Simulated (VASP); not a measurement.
# RbPdCl3 (Pm-3m) in VASP: single point with PBEsol

Aim: the single point of RbPdCl3 with PBEsol.

Everything below comes from runs of VASP 6.6.1. Logs are shortened: lines on timing, memory, paths and dates and some standing lists are left out, and cuts for length are marked.

## 1. The cell of the first run

Symmetry: Pm-3m, No. 221, cubic system. Conventional cell: a = 4.888 Å, b = 4.888 Å, c = 4.888 Å, α = 90.00°, β = 90.00°, γ = 90.00°. Within 4.5 Å of Rb (site symmetry m-3m) lie 12 Cl at 3.46 Å and 8 Pd at 4.23 Å. Pd (site symmetry m-3m) has 6 Cl at 2.44 Å within 3.2 Å. Within 3.2 Å of Cl (site symmetry 4/mmm) lie 2 Pd at 2.44 Å.

## 2. Single point, PBEsol

The input, INCAR:

```
SYSTEM = RbPdCl3
ALGO     = Normal         ! electronic algorithm
EDIFF    = 1E-6           ! SCF threshold, eV
ENCUT    = 520            ! plane-wave cutoff, eV
GGA      = PS             ! functional
ISIF     = 2              ! what is computed and relaxed
ISMEAR   = 0              ! smearing method
LASPH    = .TRUE.         ! aspherical terms in the spheres
LCHARG   = .FALSE.        ! write CHGCAR
LREAL    = .FALSE.        ! projectors in reciprocal space
LWAVE    = .FALSE.        ! write WAVECAR
NBANDS   = 28             ! bands
NELM     = 80             ! most SCF steps
PREC     = Accurate       ! precision mode
SIGMA    = 0.1            ! smearing width, eV
```

The input, KPOINTS:

```
k-points
0
G
  8 8 8
  0 0 0
```

The input, POSCAR:

```
RbPdCl3
1.0
    4.8881755742      0.0000000000      0.0000000000
    0.0000000000      4.8881755742      0.0000000000
    0.0000000000      0.0000000000      4.8881755742
Rb Pd Cl
1 1 3
Direct
    0.0000000000      0.0000000000      0.0000000000
    0.5000000000      0.5000000000      0.5000000000
    0.0000000000      0.5000000000      0.5000000000
    0.5000000000      0.0000000000      0.5000000000
    0.5000000000      0.5000000000      0.0000000000
```

Potentials or basis: VASP PAW PBE potentials, release 64 (Rb_sv, Pd, Cl).

Command:

```
> cat potpaw_PBE.64/Rb_sv/POTCAR potpaw_PBE.64/Pd/POTCAR potpaw_PBE.64/Cl/POTCAR > POTCAR
> mpirun -np 1 vasp_std > vasp.out
```

OUTCAR:

```text
SYSTEM = RbPdCl3
   EDIFF = 1E-6
   ENCUT = 520
   GGA = PS
   ISIF = 2
   ISMEAR = 0
   LASPH = .TRUE.
   LREAL = .FALSE.
   NELM = 80
   PREC = Accurate

 ion  position               nearest neighbor table
   1  0.000  0.000  0.000-   3 3.46   4 3.46   5 3.46   3 3.46   4 3.46   3 3.46   5 3.46   3 3.46
                             4 3.46   5 3.46   4 3.46   5 3.46   2 4.23   2 4.23   2 4.23   2 4.23
   2  0.500  0.500  0.500-   3 2.44   4 2.44   5 2.44   5 2.44   4 2.44   3 2.44   1 4.23   1 4.23
                             1 4.23   1 4.23   1 4.23   1 4.23   1 4.23   1 4.23
   3  0.000  0.500  0.500-   2 2.44   2 2.44   1 3.46   1 3.46   1 3.46   1 3.46
   4  0.500  0.000  0.500-   2 2.44   2 2.44   1 3.46   1 3.46   1 3.46   1 3.46
   5  0.500  0.500  0.000-   2 2.44   2 2.44   1 3.46   1 3.46   1 3.46   1 3.46

  LATTYP: Found a simple cubic cell.
 ALAT       =     4.8881755742

  Lattice vectors:

 A1 = (   4.8881755742,   0.0000000000,   0.0000000000)
 A2 = (   0.0000000000,   4.8881755742,   0.0000000000)
 A3 = (   0.0000000000,   0.0000000000,   4.8881755742)

Analysis of symmetry for initial positions (statically):
=====================================================================
 Subroutine PRICEL returns:
 Original cell was already a primitive cell.

 Routine SETGRP: Setting up the symmetry group for a
 simple cubic supercell.

 Subroutine GETGRP returns: Found 48 space group operations
 (whereof 48 operations were pure point group operations)
 out of a pool of 48 trial point group operations.

The static configuration has the point symmetry O_h .

Analysis of symmetry for dynamics (positions and initial velocities):
=====================================================================
 Subroutine PRICEL returns:
 Original cell was already a primitive cell.

 Routine SETGRP: Setting up the symmetry group for a
 simple cubic supercell.

 Subroutine GETGRP returns: Found 48 space group operations
 (whereof 48 operations were pure point group operations)
 out of a pool of 48 trial point group operations.

The dynamic configuration has the point symmetry O_h .

 Subroutine INISYM returns: Found 48 space group operations
 (whereof 48 operations are pure point group operations),
 and found     1 'primitive' translations

----------------------------------------------------------------------------------------

                                     Primitive cell

  volume of cell :     116.7993

  direct lattice vectors                    reciprocal lattice vectors
     4.888175574  0.000000000  0.000000000     0.204575303  0.000000000  0.000000000
     0.000000000  4.888175574  0.000000000     0.000000000  0.204575303  0.000000000
     0.000000000  0.000000000  4.888175574     0.000000000  0.000000000  0.204575303

  length of vectors
     4.888175574  4.888175574  4.888175574     0.204575303  0.204575303  0.204575303

  position of ions in fractional coordinates (direct lattice)
     0.000000000  0.000000000  0.000000000
     0.500000000  0.500000000  0.500000000
     0.000000000  0.500000000  0.500000000
     0.500000000  0.000000000  0.500000000
     0.500000000  0.500000000  0.000000000

  ion indices of the primitive-cell ions
   primitive index   ion index
                 1           1
                 2           2
                 3           3
                 4           4
                 5           5

----------------------------------------------------------------------------------------

 KPOINTS: k-points

Automatic generation of k-mesh.
 Grid dimensions read from file:
 generate k-points for:    8    8    8

 Generating k-lattice:

  Cartesian coordinates                     Fractional coordinates (reciprocal lattice)
     0.025571913  0.000000000  0.000000000     0.125000000  0.000000000  0.000000000
     0.000000000  0.025571913  0.000000000     0.000000000  0.125000000  0.000000000
     0.000000000  0.000000000  0.025571913     0.000000000  0.000000000  0.125000000

  Length of vectors
     0.025571913  0.025571913  0.025571913

  Shift w.r.t. Gamma in fractional coordinates (k-lattice)
     0.000000000  0.000000000  0.000000000

 Subroutine IBZKPT returns following result:
 ===========================================

 Found     35 irreducible k-points:

 Following reciprocal coordinates:
            Coordinates               Weight
  0.000000  0.000000  0.000000      1.000000
  0.125000  0.000000  0.000000      6.000000
  0.250000  0.000000  0.000000      6.000000
  0.375000  0.000000  0.000000      6.000000
  0.500000  0.000000  0.000000      3.000000
  0.125000  0.125000  0.000000     12.000000
[... 16 lines left out ...]
  0.375000  0.375000  0.125000     24.000000
  0.500000  0.375000  0.125000     24.000000
 [... further k-points ...]
   k-points           NKPTS =     35   k-points in BZ     NKDIM =     35   number of bands    NBANDS=     28
   number of dos      NEDOS =    301   number of ions     NIONS =      5
   total plane-waves  NPLWV =  46656
   dimension x,y,z NGX =    36 NGY =   36 NGZ =   36
   dimension x,y,z NGXF=    72 NGYF=   72 NGZF=   72
   ions per type =               1   1   3
   NGX,Y,Z   is equivalent  to a cutoff of  12.24, 12.24, 12.24 a.u.
   NGXF,Y,Z  is equivalent  to a cutoff of  24.49, 24.49, 24.49 a.u.
 SYSTEM =  RbPdCl3
   PREC   = accura    normal or accurate (medium, high low for compatibility)
   ISTART =      0    job   : 0-new  1-cont  2-samecut
   ICHARG =      2    charge: 1-file 2-atom 10-const
   ISPIN  =      1    spin polarized calculation?
   LNONCOLLINEAR =      F non collinear calculations
   LSORBIT =      F    spin-orbit coupling
   LASPH  =      T    aspherical Exc in radial PAW
   ENCUT  =  520.0 eV  38.22 Ry    6.18 a.u.   9.09  9.09  9.09*2*pi/ulx,y,z
   NELM   =     80;   NELMIN=  2; NELMDL= -5     # of ELM steps
   EDIFF  = 0.1E-05   stopping-criterion for ELM
   LREAL  =      F    real-space projection
   EDIFFG = 0.1E-04   stopping-criterion for IOM
   NSW    =      0    number of steps for IOM
   IBRION =     -1    ionic relax: 0-MD 1-quasi-New 2-CG
   NFREE  =      0    steps in history (QN), initial steepest desc. (CG)
   ISIF   =      2    stress and relaxation
   ISYM   =      2    0-nonsym 1-usesym 2-fastsym
   POTIM  = 0.5000    time-step for ionic-motion
   TEBEG  =    0.0;   TEEND  =   0.0 temperature during run
   PSTRESS=    0.0 pullay stress
   NELECT =      40.0000    total number of electrons
   NUPDOWN=      -1.0000    fix difference up-down
   EMIN   =  10.00;   EMAX   =-10.00  energy-range for DOS
   EFERMI =   0.00;   METHOD = LEGACY
   ISMEAR =     0;   SIGMA  =   0.10  broadening in eV -4-tet -1-fermi 0-gaus
   EFERMI_NEDOS =   21; number of points for ismear=-14 and -15
   IALGO  =     38    algorithm
   IMIX   =      4    mixing-type and parameters
     AMIX     =   0.40;   BMIX     =  1.00
     AMIX_MAG =   1.60;   BMIX_MAG =  1.00
  volume/ion in A,a.u.               =      23.36       157.64
  Fermi-wavevector in a.u.,A,eV,Ry     =   1.145376  2.164447 17.849291  1.311886
  Thomas-Fermi vector in A             =   2.282064
   LORBIT       =      0    0 simple, 1 ext, 2 COOP (PROOUT), +10 PAW based schemes
   GGA     = PS    functional components
   LHFCALC =     F    Hartree Fock is set to
   AEXX    =    0.0000 exact exchange contribution
   IVDW    =     0    specifies the selected vdW correction
   LEPSILON=     F    determine dielectric tensor
   LRPA    =     F    only Hartree local field effects (RPA)
 non-spin polarized calculation
 Gauss-broadening in eV      SIGMA  =   0.10
  energy-cutoff  :      520.00
  volume of cell :      116.80
 maximum number of plane-waves:      3178
   NGX = 19   NGY = 19   NGZ = 19

 number of electron      40.0000017 magnetization

 Free energy of the ion-electron system (eV)
  ---------------------------------------------------
  ext. energy  EPLUGINS =         0.00000000
  ---------------------------------------------------
  free energy    TOTEN  =       -18.56387895 eV

  energy without entropy =      -18.55857895  energy(sigma->0) =      -18.56122895

 E-fermi :   2.6690     XC(G=0):  -9.4485

 val. band max:        2.5595134993   @ k =   0.3750   0.1250   0.0000
 cond. band min:       2.6729893219   @ k =   0.5000   0.1250   0.0000
 fundamental gap:      0.1134758226
 Fermi energy:         2.6689674647

 k-point     1 :       0.0000    0.0000    0.0000
  band No.  band energies     occupation
      1     -22.8019      2.00000
      2     -12.8631      2.00000
      3     -12.0277      2.00000
      4     -12.0277      2.00000
      5      -6.9674      2.00000
      6      -6.9674      2.00000
[... 20 lines left out ...]
     27       9.6309      0.00000
     28       9.6309      0.00000

 k-point     2 :       0.1250    0.0000    0.0000
  band No.  band energies     occupation
      1     -22.8014      2.00000
      2     -12.8350      2.00000
      3     -12.0419      2.00000
      4     -12.0261      2.00000
      5      -6.9628      2.00000
      6      -6.9628      2.00000
[... 20 lines left out ...]
     27       9.7830      0.00000
     28       9.7830      0.00000

 k-point     3 :       0.2500    0.0000    0.0000
  band No.  band energies     occupation
      1     -22.8000      2.00000
      2     -12.7627      2.00000
      3     -12.0796      2.00000
      4     -12.0223      2.00000
      5      -6.9517      2.00000
      6      -6.9517      2.00000
[... 20 lines left out ...]
     27      10.2151      0.00000
     28      10.2151      0.00000

 k-point     4 :       0.3750    0.0000    0.0000
  band No.  band energies     occupation
      1     -22.7987      2.00000
      2     -12.6813      2.00000
      3     -12.1249      2.00000
      4     -12.0184      2.00000
      5      -6.9406      2.00000
      6      -6.9406      2.00000
[... 578 lines left out ...]
     27      10.7314      0.00000
     28      10.7688      0.00000

 k-point    23 :       0.3750    0.3750    0.1250
  band No.  band energies     occupation
      1     -22.7955      2.00000
      2     -12.4247      2.00000
      3     -12.1353      2.00000
      4     -12.0947      2.00000
      5      -6.9709      2.00000
      6      -6.9645      2.00000
[... 20 lines left out ...]
     27      10.8632      0.00000
     28      10.9838      0.00000

 k-point    24 :       0.5000    0.3750    0.1250
  band No.  band energies     occupation
      1     -22.7950      2.00000
      2     -12.3676      2.00000
      3     -12.1526      2.00000
      4     -12.1083      2.00000
      5      -6.9748      2.00000
      6      -6.9623      2.00000
[... 20 lines left out ...]
     27      10.6592      0.00000
     28      11.1304      0.00000

 [... further k-points ...]

------------------------ aborting loop because EDIFF is reached ----------------------------------------

  FORCE on cell =-STRESS in cart. coord.  units (eV):
  Direction    XX          YY          ZZ          XY          YZ          ZX
  --------------------------------------------------------------------------------------
  -------------------------------------------------------------------------------------
  Total       -0.0063372     -0.0063372     -0.0063372      0.0000000      0.0000000     -0.0000000
  in kB       -0.0869297     -0.0869297     -0.0869297      0.0000000      0.0000000     -0.0000000
  external PRESSURE =      -0.0869297 kB  Pullay stress =       0.0000000 kB

 VOLUME and BASIS-vectors are now :
 -----------------------------------------------------------------------------
  energy-cutoff  :      520.00
  volume of cell :      116.80
      direct lattice vectors                 reciprocal lattice vectors
     4.888175574  0.000000000  0.000000000     0.204575303  0.000000000  0.000000000
     0.000000000  4.888175574  0.000000000     0.000000000  0.204575303  0.000000000
     0.000000000  0.000000000  4.888175574     0.000000000  0.000000000  0.204575303

 POSITION                                       TOTAL-FORCE (eV/Angst)
 -----------------------------------------------------------------------------------
      0.00000      0.00000      0.00000         0.000000      0.000000      0.000000
      2.44409      2.44409      2.44409         0.000000      0.000000      0.000000
      0.00000      2.44409      2.44409         0.000000      0.000000      0.000000
      2.44409      0.00000      2.44409         0.000000      0.000000      0.000000
      2.44409      2.44409      0.00000         0.000000      0.000000      0.000000
 -----------------------------------------------------------------------------------
    total drift:                                0.000000      0.000000      0.000000

  FREE ENERGIE OF THE ION-ELECTRON SYSTEM (eV)
  ---------------------------------------------------
  free  energy   TOTEN  =       -18.5638789534 eV

  energy  without entropy=      -18.5585789458  energy(sigma->0) =      -18.56122895
```

Wall time 87 s (1 thread of Intel Xeon Platinum 8259CL at 2.50GHz (Skylake/Cascade Lake), shared host); peak memory 0.27 GiB.

Results:

- Free energy: -18.5639 eV
- Pressure: 0.0 GPa
- Band gap on the k mesh: zero (bands 20 and 21 overlap by 4.01 eV)

Levels at points of the mesh, in eV from the Fermi level:
```tsv
k point	band 18	band 19	band 20	band 21	band 22	band 23
(0.00, 0.00, 0.00)	-2.04	-2.02	-2.02	-2.02	3.45	4.35
(0.50, 0.00, 0.00)	-2.04	-1.06	-1.06	-0.34	6.27	6.52
(0.50, 0.50, 0.00)	-1.12	-1.12	-1.09	1.99	7.54	7.57
(0.50, 0.50, 0.50)	-0.97	-0.97	2.00	2.00	5.65	5.68
```

Caveat: the PAW data sets were made with another functional, which shifts forces and pressure a little.

The gap in the log of VASP goes by the Fermi energy; the results here count the filled bands.